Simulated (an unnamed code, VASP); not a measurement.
# Cross-check of ZrS2 between VASP and the unnamed code

Aim: how closely do two programs agree when they are given the same cell, functional and k mesh? The cell is taken from a series of VASP runs on this material, whose earlier steps may have relaxed, scaled or displaced it; both programs get it as it stands.

Method: plane waves, with VASP 6.6.1 beside it; relaxation of cell and atoms at PBEsol, in the unnamed code.

**1. Starting point**

It takes space group P-3m1 (No. 164, trigonal). The conventional cell has a = 3.627 Å, b = 3.627 Å, c = 5.881 Å, α = 90.00°, β = 90.00°, γ = 120.00°. Nearest to Zr lie 6 S at 2.55 Å. Nearest to S lie 3 Zr at 2.55 Å. Farther neighbours and most contacts between anions are not listed.

**2. The unnamed code: relaxation of cell and atoms, PBEsol**

The unnamed code runs on its default PAW (the set named soft_2) files.

The relaxed volume is the usual yardstick between codes: its relative difference is about their pressure difference at one cell divided by the bulk modulus.

Contents of input.yaml:

```yaml
crystal:
  lattice:
    - [3.6270663436, 0.0, 0.0]
    - [-1.8135331718, 3.1411315947, 0.0]
    - [0.0, 0.0, 5.8809167873]
  atoms:
    - { symbol: Zr, position: [0.0, 0.0, 0.0] }
    - { symbol: S, position: [0.3333333333, 0.6666666667, 0.2473012547] }
    - { symbol: S, position: [0.6666666667, 0.3333333333, 0.7526987453] }
hamiltonian:
  xc: pbesol
  pseudopotentials: { kind: paw }
kpoints:
  mp_grid: { grid: [10, 10, 6] }
scf:
  occupations: { method: gaussian, width: 0.03 }
relax:
  f_tol: 0.01
  max_steps: 60
  cell: { stress_tol: 0.05 }
output:
  forces: true
  stress: true
  write_density: true
  write_potential: true
  elf: true
  volumetric_format: npy
```

Started as:

```
$ dft run input.yaml --threads 4 --pin off --max-ram 9216MiB --backend cpu --events-out ev --progress --plain --runs-dir out
```

Numbers of over 12 decimals in the logs are rounded to 6 here.

Log:

```text
Engine: dft, aarch64-unknown-linux-gnu
Pseudopotentials: kind: paw
Pseudopotential: Zr, paw, valence charge 12, recommended cutoff 420 eV (normal), Zr.paw
Pseudopotential: S, paw, valence charge 6, recommended cutoff 420 eV (normal), S.paw
Functional definition: PBEsol
  exchange = pbesol_x
  correlation = pbesol_c
Crystal: 3 atoms, lattice volume = 67.002 Å³
Basis set: ecut = 420 eV, 1303 PW (Γ), exchange–correlation on 50×50×80 points (8 copies of the dense FFT grid, shifted against one another)
Bands: 16, of which v1, the nominal top of the filled ones, is band 12 counted from 1 (11 counted from 0)
Symmetry: 12 space group operations
Space group: P-3m1 (ITA 164), of the structure as read, at distance tolerance 4.1e-5 Å
k-points: 72 of 600
Non-local potential: Zr, projectors of the file, l = 0: 3, l = 1: 2, l = 2: 2, l = 3: 2
Non-local potential: S, projectors of the file, l = 0: 2, l = 1: 2, l = 2: 2
PAW form: soft (Blöchl's): semilocal exchange-correlation on the pseudo side does not see the compensation charge
PAW frozen core: Zr, regenerated for the run's functional, and the local potential with it (the file was generated under x = pbe(κ = 0.804, μ = 0.219515), c = pbe(β = 0.066725))
PAW frozen core: S, regenerated for the run's functional, and the local potential with it (the file was generated under x = pbe(κ = 0.804, μ = 0.219515), c = pbe(β = 0.066725))
PAW one-centre angular grid: Zr, 590 points (default); XC on 64 Gauss nodes
PAW one-centre angular grid: S, 110 points (default); XC on 64 Gauss nodes
Initial density: superposition of atomic densities (neutral atoms: chi_scale 0, normalization atom), corrected by the library's trained network
Initial wavefunctions: pseudopotential atomic-orbital guess
Functional: x = pbesol(κ = 0.804, μ = 0.123457), c = pbesol(β = 0.046)
SCF iter   1: F=—  HF=-5903.163737 eV  |F-HF|=—  |Δ(HF+E_count)|=         —  Δρ=5.43e-3  dr2=4.26e-2  ethr=1.77e-3  ⟨swp⟩=6.0  Hψ=6412  notcnv=0
preconditioner: auto → Resta (q_TF=auto, 2.299 Å⁻¹)  ε∞=6.4  [insulator: Δε(μ)=0.672 eV  Ē_g=7.802 eV  σ=0.030 eV  W_gap=1.00  n_scr=22 (ndim 8)  ℏωp=18.1 eV  f_vac=0.015  D(μ)=0.00/eV (n_scr^D=0)  ε∞_Penn≈6.4]
SCF iter   2: F=—  HF=-5903.155372 eV  |F-HF|=—  |Δ(HF+E_count)|=   8.37e-3  Δρ=1.73e-3  dr2=1.97e-3  ethr=1.78e-4  ⟨swp⟩=2.0  Hψ=1953  notcnv=0
SCF iter   3: F=—  HF=-5903.155214 eV  |F-HF|=—  |Δ(HF+E_count)|=   1.58e-4  Δρ=8.66e-4  dr2=5.16e-4  ethr=8.23e-6  ⟨swp⟩=2.0  Hψ=1652  notcnv=0
SCF iter   4: F=—  HF=-5903.155231 eV  |F-HF|=—  |Δ(HF+E_count)|=   1.64e-5  Δρ=1.29e-4  dr2=1.11e-5  ethr=2.15e-6  ⟨swp⟩=2.5  Hψ=1903  notcnv=0
SCF iter   5: F=—  HF=-5903.155284 eV  |F-HF|=—  |Δ(HF+E_count)|=   5.31e-5  Δρ=3.00e-5  dr2=8.74e-7  ethr=4.62e-8  ⟨swp⟩=2.2  Hψ=1673  notcnv=0
SCF iter   6: F=-5903.155285 eV  HF=-5903.155285 eV  |F-HF|=4.33e-8  |Δ(HF+E_count)|=   1.27e-6  Δρ=6.99e-6  dr2=6.31e-8  ethr=4.17e-10  ⟨swp⟩=9.0  Hψ=7304  notcnv=0
SCF 1 converged in 6 iterations: F = -5903.155285 eV  dr2 = 6.31e-8
  greatest PAW one-centre occupation: 0.996 electrons in one spin orbital (limit 2), on the Zr atom at site 0 (counted from 0), in its partial waves of l = 0
relax step   1: F+E_penalty+E_count = -5903.15528511 eV  Δ(F+E_penalty+E_count) = +0.000e0 eV  max|allowed force component| = 1.397e-2 eV/Å  Δτ_max = 0.0000 Å  P = -0.046 GPa  Ω = 67.002 Å³  (6 SCF iters, dr2 threshold 1.00e-7 eV, accepted)
[...]
relax step   2: F+E_penalty+E_count = -5903.15525941 eV  Δ(F+E_penalty+E_count) = +2.570e-5 eV  max|allowed force component| = 1.813e-2 eV/Å  Δτ_max = 0.0045 Å  P = +0.053 GPa  Ω = 67.113 Å³  energy of the carried Pulay correction = -1.046e-5 eV  (5 SCF iters, dr2 threshold 1.22e-8 eV, rejected (line search))
[...]
relax step   3: F+E_penalty+E_count = -5903.15530224 eV  Δ(F+E_penalty+E_count) = -1.713e-5 eV  max|allowed force component| = 7.849e-5 eV/Å  Δτ_max = 0.0022 Å  P = +0.004 GPa  Ω = 67.055 Å³  energy of the carried Pulay correction = -5.060e-6 eV  (7 SCF iters, accepted)
[...]
relax step   4: F+E_penalty+E_count = -5903.15530876 eV  Δ(F+E_penalty+E_count) = -6.514e-6 eV  max|allowed force component| = 8.180e-5 eV/Å  Δτ_max = 0.0000 Å  P = +0.004 GPa  Ω = 67.055 Å³  stress off target by 1.02e-2 GPa  SCF on the basis re-selected at this cell (its energy is not comparable with the rows above)  (3 SCF iters)
basis re-selected at this cell: Δ(F+E_penalty+E_count) = -6.514e-6 eV, ΔP = +0.000 GPa vs the last step (what re-selecting the basis moved, of the pressure what is left beyond the Pulay correction that the steps carried, after the strain that the cell walked since its last selection, with what the two solves' SCF thresholds leave and, on support functions, any second-order correction that the steps lacked; it is no m [...]
SCF converged after 3 iterations
Free energy (F): -5903.155309 eV
Harris-Foulkes:  -5903.155309 eV  (|F-HF|=1.73e-11)
Internal energy: -5903.155309 eV  (E = F + TS)
E sigma→0 (E₀):  -5903.155309 eV
Fermi energy:    7.588122 eV
--- Per-component energies (eV) ---
  E_band       = -162.022034
  E_kinetic    = 546.898050
  E_local      = -1299.094340  (includes V_loc(G=0)·N_el)
  E_nonlocal   = 136.708111
  E_hartree    = 455.120972
  E_xc         = -353.607862
  E_vxc        = -366.180927  (∫ρ·V_xc dr)
  E_paw        = -4067.743380  (= ΣΔE_a)
  E_vpaw       = -90.594832  (= ΣTr[D̂ρ^β])
  E_aug_tail   = 0.000025  (compensation charges beyond the density's cutoff)
  E_ewald      = -1321.726504
  E_core_change = 0.289619  (= ΣΔE_core)
  E_smearing   = -0.000000  (= −TS)
  E_closure    = 0.000000  (closes the sum)
  Σ components = -5903.155309   (vs F -5903.155309, Δ=0.00e0)
--- Forces (eV/Å), atoms counted from 1 ---
  atom   1  Zr     0.00000000     0.00000000     0.00000000
  atom   2  S      0.00000000    -0.00000000    -0.00008180
  atom   3  S      0.00000000     0.00000000     0.00008180
  max |Σ_I F_I| component: 2.71e-20 eV/Å
--- Stress (GPa, compression-positive) ---
        0.000613      -0.000000       0.000000
        0.000000       0.000613       0.000000
        0.000000       0.000000       0.010250
  P = ⅓ Tr σ = 0.0038 GPa (0.038 kbar)
--- Band table (eV; the first three rows and the last of 72) ---
  k-point 0: bands = [... 8 lower, 4.3642, 7.1257, 7.1257, 7.1815, 8.7217, 8.7217, 9.4414, 12.1296]
  k-point 1: bands = [... 8 lower, 4.3740, 6.7180, 7.0891, 7.0891, 8.7125, 8.7125, 9.6183, 12.2261]
  k-point 2: bands = [... 8 lower, 4.3942, 5.8283, 7.0173, 7.0173, 8.6935, 8.6935, 9.8152, 12.4293]
  k-point 71: bands = [... 8 lower, 4.2594, 4.9469, 5.3562, 5.4758, 9.4264, 9.8359, 10.3541, 12.4782]
--- Relaxed structure (3 steps of the walk, 2 accepted, 1 SCFs on fresh bases) ---
  F+E_penalty+E_count = -5903.15530876 eV   max|allowed force component| = 8.180e-5 eV/Å   (the final SCF, on the basis selected at the relaxed cell)
  cell:  # Å, volume = 67.0554 Å³
    - [3.627558, 0.0, 0.0]
    - [-1.813779, 3.141557, 0]
    - [0.0, 0, 5.884026]
  atoms:
    - { symbol: Zr, position: [0, 0, 0] }
    - { symbol: S, position: [0.333333, 0.666667, 0.246932] }
    - { symbol: S, position: [0.666667, 0.333333, 0.753068] }
```

The job ended after 4.2 s (4 threads of Arm Neoverse V2, shared host; peak memory 0.42 GiB; 15 s of CPU time).

**3. VASP: relaxation of cell and atoms, PBEsol**

The same cell, functional, mesh and smearing now go to VASP, with its own data sets and cutoff.

Lines of VASP's logs that name or quote its potential files are left out.

Contents of INCAR:

```
SYSTEM = ZrS2
PREC = Accurate
ENCUT = 450
EDIFF = 1E-07
NELM = 100
ISMEAR = 0
SIGMA = 0.03
LREAL = .FALSE.
ALGO = Normal
GGA = PS
NBANDS = 18
LORBIT = 11
LWAVE = .FALSE.
LCHARG = .FALSE.
KPAR = 2
IBRION = 2
NSW = 50
ISIF = 3
EDIFFG = -0.002
```

Contents of POSCAR:

```
ZrS2
1.0
    3.6270663436      0.0000000000      0.0000000000
   -1.8135331718      3.1411315947      0.0000000000
    0.0000000000      0.0000000000      5.8809167873
Zr S
1 2
Direct
    0.0000000000      0.0000000000      0.0000000000
    0.3333333333      0.6666666667      0.2473012547
    0.6666666667      0.3333333333      0.7526987453
```

Contents of KPOINTS:

```
Automatic mesh
0
Gamma
10 10 6
0 0 0
```

The projector-augmented-wave data sets are Zr_sv and S (PBE family, release 64).

Started as:

```
$ mpirun -np 2 vasp_std
```

Log:

```text
[banner, memory and clock lines left out]
running    2 mpi-ranks, on    1 nodes
 distrk:  each k-point on    1 cores,    2 groups
 distr:  one band on    1 cores,    1 groups

 POSCAR found type information on POSCAR ZrS
 POSCAR found :  2 types and       3 ions
|                                                                             |
|               ----> ADVICE to this user running VASP <----                  |
|                                                                             |
|     You enforced a specific xc type in the INCAR file but a different       |
|     [... a line on the potential file left out ...]
|     I HOPE YOU KNOW WHAT YOU ARE DOING!                                     |
|                                                                             |

 LDA part: xc-table for (Slater+PW92), standard interpolation
 POSCAR, INCAR and KPOINTS ok, starting setup
 FFT: planning ... GRIDC
 FFT: planning ... GRID_SOFT
 FFT: planning ... GRID
 WAVECAR not read
 entering main loop
       N       E                     dE             d eps       ncg     rms          rms(c)
DAV:   1     0.154639888247E+03    0.15464E+03   -0.11079E+04  2592   0.110E+03
DAV:   2    -0.155996981848E+02   -0.17024E+03   -0.16708E+03  3338   0.276E+02
DAV:   3    -0.243232618912E+02   -0.87236E+01   -0.86883E+01  4360   0.575E+01
DAV:   4    -0.244933139790E+02   -0.17005E+00   -0.16991E+00  3652   0.708E+00
DAV:   5    -0.244973695040E+02   -0.40555E-02   -0.40548E-02  3988   0.955E-01    0.171E+01
DAV:   6    -0.226386627300E+02    0.18587E+01   -0.59089E+00  2958   0.140E+01    0.800E+00
DAV:   7    -0.225589054926E+02    0.79757E-01   -0.58359E-01  3870   0.422E+00    0.357E+00
DAV:   8    -0.225575506651E+02    0.13548E-02   -0.75054E-02  3350   0.169E+00    0.715E-01
DAV:   9    -0.225568438482E+02    0.70682E-03   -0.89130E-03  3146   0.639E-01    0.440E-01
DAV:  10    -0.225570291711E+02   -0.18532E-03   -0.21584E-03  3370   0.339E-01    0.268E-01
DAV:  11    -0.225569481606E+02    0.81010E-04   -0.23868E-04  3196   0.112E-01    0.517E-02
DAV:  12    -0.225569643284E+02   -0.16168E-04   -0.71687E-05  3082   0.495E-02    0.313E-02
DAV:  13    -0.225569610515E+02    0.32770E-05   -0.91091E-06  3298   0.164E-02    0.970E-03
DAV:  14    -0.225569610639E+02   -0.12469E-07   -0.87239E-07  3568   0.477E-03
   1 F= -.22556961E+02 E0= -.22556961E+02  d E =-.225570E+02
 curvature:   0.00 expect dE= 0.000E+00 dE for cont linesearch  0.000E+00
 trial: gam= 0.00000 g(F)=  0.299E-06 g(S)=  0.199E-05 ort = 0.000E+00 (trialstep = 0.100E+01)
 search vector abs. value=  0.229E-05
 bond charge predicted
       N       E                     dE             d eps       ncg     rms          rms(c)
DAV:   1    -0.225569711389E+02   -0.10087E-04   -0.38015E-04  2872   0.162E-01    0.359E-02
DAV:   2    -0.225569635594E+02    0.75795E-05   -0.23753E-05  3018   0.415E-02    0.120E-02
DAV:   3    -0.225569614363E+02    0.21231E-05   -0.89637E-06  3578   0.202E-02    0.462E-03
DAV:   4    -0.225569612941E+02    0.14223E-06   -0.55182E-07  3546   0.423E-03    0.233E-03
DAV:   5    -0.225569609877E+02    0.30643E-06   -0.39798E-07  3034   0.303E-03    0.120E-03
DAV:   6    -0.225569609047E+02    0.82949E-07   -0.23568E-08  1562   0.926E-04
   2 F= -.22556961E+02 E0= -.22556961E+02  d E =0.159204E-06
 trial-energy change:    0.000000  1 .order    0.000000   -0.000002    0.000003
 step:   0.4743(harm=  0.4743)  dis= 0.00004  next Energy=   -22.556962 (dE=-0.543E-06)
 bond charge predicted
       N       E                     dE             d eps       ncg     rms          rms(c)
DAV:   1    -0.225569643149E+02   -0.33272E-05   -0.10458E-04  2822   0.845E-02    0.193E-02
DAV:   2    -0.225569617486E+02    0.25663E-05   -0.65700E-06  3016   0.217E-02    0.652E-03
DAV:   3    -0.225569610423E+02    0.70627E-06   -0.25418E-06  3566   0.107E-02    0.235E-03
DAV:   4    -0.225569612482E+02   -0.20590E-06   -0.13415E-07  2218   0.224E-03    0.113E-03
DAV:   5    -0.225569614860E+02   -0.23772E-06   -0.11303E-07  1842   0.174E-03    0.550E-04
DAV:   6    -0.225569615484E+02   -0.62468E-07   -0.25653E-08  1384   0.930E-04
   3 F= -.22556962E+02 E0= -.22556962E+02  d E =-.484509E-06
 curvature:  -0.24 expect dE=-0.823E-07 dE for cont linesearch -0.255E-08
 trial: gam= 0.22018 g(F)=  0.138E-08 g(S)=  0.346E-06 ort =-0.157E-06 (trialstep = 0.895E+00)
 search vector abs. value=  0.389E-06
 reached required accuracy - stopping structural energy minimisation
```

From OUTCAR (step 3):

```text
ion  position               nearest neighbor table
   1  0.000  0.000  0.000-   2 2.55   3 2.55   2 2.55   3 2.55   3 2.55   2 2.55
   2  0.333  0.667  0.247-   1 2.55   1 2.55   1 2.55
   3  0.667  0.333  0.753-   1 2.55   1 2.55   1 2.55

  LATTYP: Found a hexagonal cell.
 ALAT       =     3.6270663436
 C/A-ratio  =     1.6213976338

 Subroutine GETGRP returns: Found 12 space group operations
 (whereof 12 operations were pure point group operations)

The static configuration has the point symmetry D_3d.

 Found     72 irreducible k-points:

   k-points           NKPTS =     72   k-points in BZ     NKDIM =     72   number of bands    NBANDS=     18

   dimension x,y,z NGX =    28 NGY =   28 NGZ =   42
   dimension x,y,z NGXF=    56 NGYF=   56 NGZF=   84

   ENCUT  =  450.0 eV  33.07 Ry    5.75 a.u.   6.27  6.27 10.17*2*pi/ulx,y,z

   NELECT =      24.0000    total number of electrons

 k-points in reciprocal lattice and weights: Automatic mesh
   0.00000000  0.00000000  0.00000000       0.002
   0.10000000  0.00000000  0.00000000       0.010
   0.20000000  0.00000000  0.00000000       0.010
   0.30000000  0.00000000  0.00000000       0.010
   0.40000000  0.00000000  0.00000000       0.010
   0.50000000  0.00000000  0.00000000       0.005
   0.10000000  0.10000000  0.00000000       0.010
   0.20000000  0.10000000  0.00000000       0.020
   0.30000000  0.10000000  0.00000000       0.020
[...]
0.40000000  0.20000000  0.50000000       0.010
   0.30000000  0.30000000  0.50000000       0.010

 average (electrostatic) potential at core
       1 -78.7990       2 -85.7796       3 -85.7796

 E-fermi :   5.0024

 k-point     1 :       0.0000    0.0000    0.0000
  band No.  band energies     occupation
    ...
      8       1.9241      2.00000
      9       1.9241      2.00000
     10       4.6795      2.00000
     11       4.6795      2.00000
     12       4.7348      2.00000
     13       6.2772      0.00000
     14       6.2772      0.00000
     15       6.9853      0.00000
     16       9.6862      0.00000
     17       9.6862      0.00000
    ...

 k-point     2 :       0.1000    0.0000    0.0000
  band No.  band energies     occupation
    ...
      8       1.8047      2.00000
      9       1.9894      2.00000
     10       3.9793      2.00000
     11       4.3723      2.00000
     12       4.7560      2.00000
     13       6.3569      0.00000
     14       6.6293      0.00000
     15       7.1069      0.00000
     16       9.3663      0.00000
     17       9.6634      0.00000
    ...

 k-point     3 :       0.2000    0.0000    0.0000
  band No.  band energies     occupation
    ...
      8       1.6150      2.00000
      9       2.1384      2.00000
     10       2.7311      2.00000
     11       3.8940      2.00000
     12       4.5311      2.00000
     13       6.2064      0.00000
     14       7.2041      0.00000
     15       7.4668      0.00000
     16       9.4573      0.00000
     17       9.7450      0.00000
    ...

  Total        0.0000576      0.0000576     -0.0046364      0.0000000      0.0000000     -0.0000000
  in kB        0.0013762      0.0013762     -0.1108524      0.0000000      0.0000000     -0.0000000
  external PRESSURE =      -0.0360333 kB  Pullay stress =       0.0000000 kB

  energy-cutoff  :      450.00
  volume of cell :       67.01
      direct lattice vectors                 reciprocal lattice vectors
     3.627280319  0.000000000 -0.000000000     0.275688646  0.159168914  0.000000000
    -1.813640160  3.141316903  0.000000000     0.000000000  0.318337828  0.000000000
    -0.000000000  0.000000000  5.881007628     0.000000000  0.000000000  0.170038888

 POSITION                                       TOTAL-FORCE (eV/Angst)
 -----------------------------------------------------------------------------------
     -0.00000      0.00000      5.88101         0.000000      0.000000      0.000000
     -0.00000      2.09421      1.45442         0.000000      0.000000     -0.000120
      1.81364      1.04711      4.42659        -0.000000     -0.000000      0.000120
 -----------------------------------------------------------------------------------
    total drift:                               -0.000000      0.000000      0.000000

  FREE ENERGIE OF THE ION-ELECTRON SYSTEM (eV)
  ---------------------------------------------------
  free  energy   TOTEN  =       -22.5569615484 eV

  energy  without entropy=      -22.5569615484  energy(sigma->0) =      -22.55696155

 reached required accuracy - stopping structural energy minimisation

 total charge
# of ion       s       p       d       tot
------------------------------------------
    1        2.177   6.024   1.478   9.680
    2        1.340   2.393   0.000   3.733
    3        1.340   2.393   0.000   3.733
--------------------------------------------------
tot          4.858  10.810   1.478  17.146

[... 3 further parts left out ...]
```

**4. Side by side**

Known differences besides the potentials themselves: both relaxations stop at a tolerance, which leaves soft axes loose, and VASP keeps its plane-wave basis; the cutoff is 420 eV in the unnamed code and 450 eV in VASP; the unnamed code makes its cores anew for this functional, VASP keeps those of its PBE data sets; VASP leaves aspherical gradient terms in its spheres out (LASPH is not set), the unnamed code keeps them; the unnamed code adds a Pulay correction to the stress that steers its cell, VASP none. Total energies have different zeros and are not compared.

Both answers:

| quantity | unnamed code | VASP | difference |
| --- | --- | --- | --- |
| volume (Å³) | 67.06 | 67.01 | +0.07 % |
| edge a after relaxation, in the typed setting (Å) | 3.628 | 3.627 | +0.01 % |
| edge c after relaxation, in the typed setting (Å) | 5.884 | 5.881 | +0.05 % |

The walks stopped with 0.00 GPa left in the unnamed code and 0.00 GPa in VASP; each walk ends within a tolerance, so the volume difference is uncertain by about these residues over the bulk modulus, most in soft cells.

**5. Results**

* difference in volume (relaxation of cell and atoms, PBEsol): 0.067 %

**Reading.** The difference in volume is 0.067 % (relaxation of cell and atoms, PBEsol), within the 1.2 % picked in this series as the mark of a large difference, as far as the stopping tolerances let one tell. How closely two codes agree says nothing of how well the functional describes the real material.

[Lines on the potential files, build, host, timing and source positions are cut from VASP's logs without a mark.]

[Logs are printed without paths, hosts, clocks, repeated set-up lines and the standing remarks that a program may print on its own settings, such as how far it seeks lower states.]

[Hosts, paths, dates, database ids (printed as entryN), source tags and the programs' standing remarks are cut or masked in the printed files.]
